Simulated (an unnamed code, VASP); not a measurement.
# Ga2S3: VASP beside the unnamed code

Aim: how closely do two programs agree when they are given the same cell, functional and k mesh? The cell is taken from a series of runs on this material, whose earlier steps may have relaxed, scaled, displaced or heated it; both programs get it as it stands.

Calculated with the unnamed code; plane waves, with VASP 6.6.1 beside it; HSE06.

## (1) Set-up

It takes space group Cc (No. 9, monoclinic). The conventional cell has a = 10.774 Å, b = 6.203 Å, c = 6.965 Å, α = 90.00°, β = 120.40°, γ = 90.00°. Nearest to Ga lie 4 S at 2.18 to 2.30 Å. Nearest to Ga lie 4 S at 2.19 to 2.32 Å. S has 2 Ga at 2.18 to 2.19 Å nearest. Nearest to S lie 3 Ga at 2.28 to 2.32 Å. S has 3 Ga at 2.30 Å nearest. Farther neighbours and most contacts between anions are not listed.

## (2) VASP: single point, HSE06

With cell and atoms fixed, the geometry can't cause a difference; cores, projectors, grids and the points listed under the comparison can.

Lines of VASP's logs that name or quote its potential files are left out.

The run reads the wave functions of an earlier VASP run, which isn't shown here.

File INCAR:

```
SYSTEM = Ga2S3
PREC = Accurate
ENCUT = 400
EDIFF = 1E-06
NELM = 100
ISMEAR = 0
SIGMA = 0.01
LREAL = .FALSE.
ALGO = Normal
LHFCALC = .TRUE.
AEXX = 0.25
GGA = PE
HFSCREEN = 0.208
LASPH = .TRUE.
NBANDS = 54
PRECFOCK = Fast
LORBIT = 11
LWAVE = .FALSE.
LCHARG = .FALSE.
KPAR = 4
NCORE = 4
ISIF = 2
```

File POSCAR:

```
Ga2S3
1.0
    5.3868950000     -3.1015750000      0.0000000000
    5.3868950000      3.1015750000      0.0000000000
   -3.5249049757      0.0000000000      6.0074160114
Ga S
4 6
Direct
    0.6375703116      0.4454619339      0.1241519503
    0.4454619339      0.6375703116      0.6241519503
    0.2710287647      0.1310202948      0.1174375105
    0.1310202948      0.2710287647      0.6174375105
    0.9099572553      0.0680769488      0.9845021830
    0.0680769488      0.9099572553      0.4845021830
    0.4441729331      0.2315380057      0.5009156327
    0.2315380057      0.4441729331      0.0009156327
    0.6030508688      0.7567026833      0.0058027234
    0.7567026833      0.6030508688      0.5058027234
```

File KPOINTS:

```
Automatic mesh
0
Gamma
4 4 2
0 0 0
```

The projector-augmented-wave data sets are Ga_d and S (PBE family, release 64).

Started as:

```
$ mpirun -np 16 vasp_std
```

Numbers of over 12 decimals in the logs are rounded to 6 here.

Log:

```text
[banner, memory and clock lines left out]
running   16 mpi-ranks, on    1 nodes
 distrk:  each k-point on    4 cores,    4 groups
 distr:  one band on    4 cores,    1 groups

 POSCAR found type information on POSCAR GaS
 POSCAR found :  2 types and      10 ions
 LDA part: xc-table for (Slater+PW92), standard interpolation
 found WAVECAR, reading the header
 POSCAR, INCAR and KPOINTS ok, starting setup
 FFT: planning ... GRIDC
 FFT: planning ... GRID_SOFT
 FFT: planning ... GRID
 reading WAVECAR
 the WAVECAR file was read successfully
 initial charge from wavefunction
 entering main loop
       N       E                     dE             d eps       ncg     rms          rms(c)
DAV:   1    -0.520731668967E+02   -0.52073E+02   -0.25303E+00  2280   0.275E+01    0.196E+00
DAV:   2    -0.520890621124E+02   -0.15895E-01   -0.44439E-01  2068   0.553E+00    0.221E+00
DAV:   3    -0.520833539160E+02    0.57082E-02   -0.55535E-02  2192   0.186E+00    0.179E+00
DAV:   4    -0.520818904411E+02    0.14635E-02   -0.10879E-02  1920   0.798E-01    0.995E-01
DAV:   5    -0.520814125314E+02    0.47791E-03   -0.16021E-03  2088   0.444E-01    0.574E-01
DAV:   6    -0.520812312635E+02    0.18127E-03   -0.37939E-04  1840   0.317E-01    0.323E-01
DAV:   7    -0.520811764917E+02    0.54772E-04   -0.19327E-04  1856   0.148E-01    0.166E-01
DAV:   8    -0.520811577865E+02    0.18705E-04   -0.58439E-05  2032   0.110E-01    0.859E-02
DAV:   9    -0.520811512876E+02    0.64989E-05   -0.19863E-05  1962   0.587E-02    0.422E-02
DAV:  10    -0.520811493257E+02    0.19620E-05   -0.96206E-06  1752   0.308E-02    0.198E-02
DAV:  11    -0.520811484101E+02    0.91551E-06   -0.18017E-06  1086   0.216E-02
   1 F= -.52081148E+02 E0= -.52081148E+02  d E =-.257915E-29
```

OUTCAR, selected parts (step 2):

```text
ion  position               nearest neighbor table
   1  0.638  0.445  0.124-   5 2.18   8 2.28  10 2.30   9 2.30
   2  0.445  0.638  0.624-   6 2.18   7 2.28   9 2.30  10 2.30
   3  0.271  0.131  0.117-   5 2.19   8 2.29   9 2.30   7 2.32
   4  0.131  0.271  0.617-   6 2.19   7 2.29  10 2.30   8 2.32
   5  0.910  0.068  0.985-   1 2.18   3 2.19
   6  0.068  0.910  0.485-   2 2.18   4 2.19
   7  0.444  0.232  0.501-   2 2.28   4 2.29   3 2.32
   8  0.232  0.444  0.001-   1 2.28   3 2.29   4 2.32
   9  0.603  0.757  0.006-   3 2.30   2 2.30   1 2.30
  10  0.757  0.603  0.506-   4 2.30   1 2.30   2 2.30

  LATTYP: Found a base centered monoclinic cell.
 ALAT       =    10.7737900000
 B/A-ratio  =     0.5757630323
 C/A-ratio  =     0.6464948145
 COS(beta)  =    -0.5060738092

 Subroutine GETGRP returns: Found  2 space group operations
 (whereof  1 operations were pure point group operations)

The static configuration has the point symmetry C_1 .
 The point group associated with its full space group is C_1h.

 Found     14 irreducible k-points:

   k-points           NKPTS =     14   k-points in BZ     NKDIM =     32   number of bands    NBANDS=     54

   dimension x,y,z NGX =    42 NGY =   42 NGZ =   48
   dimension x,y,z NGXF=    84 NGYF=   84 NGZF=   96

   ENCUT  =  400.0 eV  29.40 Ry    5.42 a.u.  10.14 10.14 11.36*2*pi/ulx,y,z

   NELECT =      88.0000    total number of electrons

 k-points in reciprocal lattice and weights: Automatic mesh
   0.00000000  0.00000000  0.00000000       0.031
   0.25000000  0.00000000  0.00000000       0.125
   0.50000000  0.00000000  0.00000000       0.062
   0.25000000  0.25000000  0.00000000       0.062
   0.50000000  0.25000000  0.00000000       0.125
  -0.25000000  0.25000000  0.00000000       0.062
   0.50000000  0.50000000  0.00000000       0.031
   0.00000000  0.00000000  0.50000000       0.031
   0.25000000  0.00000000  0.50000000       0.125
[...]
-0.25000000  0.25000000  0.50000000       0.062
   0.50000000  0.50000000  0.50000000       0.031

  exchange ACFDT corr.  =         0.00000000  see jH, gK, PRB 81, 115126

 average (electrostatic) potential at core
       1 -59.1069       2 -59.1069       3 -59.1222       4 -59.1222       5 -82.6689
       6 -82.6689       7 -83.7226       8 -83.7226       9 -83.6464      10 -83.6464

 E-fermi :   3.6901

 k-point     1 :       0.0000    0.0000    0.0000
  band No.  band energies     occupation
    ...
     40       2.2684      2.00000
     41       2.5808      2.00000
     42       3.0195      2.00000
     43       3.1814      2.00000
     44       3.6130      2.00000
     45       6.7221      0.00000
     46       7.2130      0.00000
     47       7.9308      0.00000
     48       8.2053      0.00000
     49       8.6654      0.00000
    ...

 k-point     2 :       0.2500    0.0000    0.0000
  band No.  band energies     occupation
    ...
     40       1.6169      2.00000
     41       1.9883      2.00000
     42       2.4345      2.00000
     43       2.8240      2.00000
     44       3.5158      2.00000
     45       7.3750      0.00000
     46       7.4590      0.00000
     47       7.9391      0.00000
     48       8.2775      0.00000
     49       8.7588      0.00000
    ...

 k-point     3 :       0.5000    0.0000    0.0000
  band No.  band energies     occupation
    ...
     40       1.5070      2.00000
     41       1.8693      2.00000
     42       2.1530      2.00000
     43       2.2635      2.00000
     44       3.4136      2.00000
     45       7.1148      0.00000
     46       7.1844      0.00000
     47       8.0182      0.00000
     48       8.4405      0.00000
     49       8.5179      0.00000
    ...

  Total        5.7200953      5.8283558      2.8968196      0.0000000      0.0000000     -0.0965143
  in kB       45.6536333     46.5176894     23.1203037      0.0000000      0.0000000     -0.7703069
  external PRESSURE =      38.4305421 kB  Pullay stress =       0.0000000 kB

  energy-cutoff  :      400.00
  volume of cell :      200.74
      direct lattice vectors                 reciprocal lattice vectors
     5.386895000 -3.101575000  0.000000000     0.092817848 -0.161208418  0.054461701
     5.386895000  3.101575000  0.000000000     0.092817848  0.161208418  0.054461701
    -3.524904976  0.000000000  6.007416011     0.000000000  0.000000000  0.166460921

 POSITION                                       TOTAL-FORCE (eV/Angst)
 -----------------------------------------------------------------------------------
      5.39656     -0.59584      0.74583         0.017530     -0.018397      0.022230
      3.63410      0.59584      3.74954         0.017530      0.018397      0.022230
      1.75184     -0.43425      0.70550        -0.026758     -0.001794     -0.022603
     -0.01061      0.43425      3.70920        -0.026758      0.001794     -0.022603
      1.79829     -2.61115      5.91431         0.055415      0.020780      0.054326
      3.56074      2.61115      2.91061         0.055415     -0.020780      0.054326
      1.87430     -0.65950      3.00921        -0.004801      0.045294     -0.001767
      3.63676      0.65950      0.00550        -0.004801     -0.045294     -0.001767
      7.30440      0.47656      0.03486        -0.041386      0.052852     -0.052186
      5.54194     -0.47656      3.03857        -0.041386     -0.052852     -0.052186
 -----------------------------------------------------------------------------------
    total drift:                               -0.000931     -0.000003     -0.000264

  FREE ENERGIE OF THE ION-ELECTRON SYSTEM (eV)
  ---------------------------------------------------
  free  energy   TOTEN  =       -52.0811484101 eV

  energy  without entropy=      -52.0811484101  energy(sigma->0) =      -52.08114841

 total charge
# of ion       s       p       d       tot
------------------------------------------
    1        0.792   0.819  10.093  11.704
    2        0.792   0.819  10.093  11.704
    3        0.792   0.809  10.090  11.691
    4        0.792   0.809  10.090  11.691
    5        1.342   2.425   0.000   3.767
    6        1.342   2.425   0.000   3.767
    7        1.335   2.430   0.000   3.765
    8        1.335   2.430   0.000   3.765
    9        1.334   2.432   0.000   3.766
   10        1.334   2.432   0.000   3.766
--------------------------------------------------
tot         11.191  17.830  40.367  69.388

[... 3 further parts left out ...]
```

The run ends at a pressure of 3.84 GPa, with forces up to 0.085 eV/Å.

(Continued in part 2 of 2.)

[Lines on the potential files, build, host, timing and source positions are cut from VASP's logs without a mark.]

[Logs are printed without paths, hosts, clocks, repeated set-up lines and the standing remarks that a program may print on its own settings, such as how far it seeks lower states.]

[Hosts, paths, dates, database ids (printed as entryN), source tags and the programs' standing remarks are cut or masked in the printed files.]

[VASP runs that did not converge can be left out without a line of their own.]
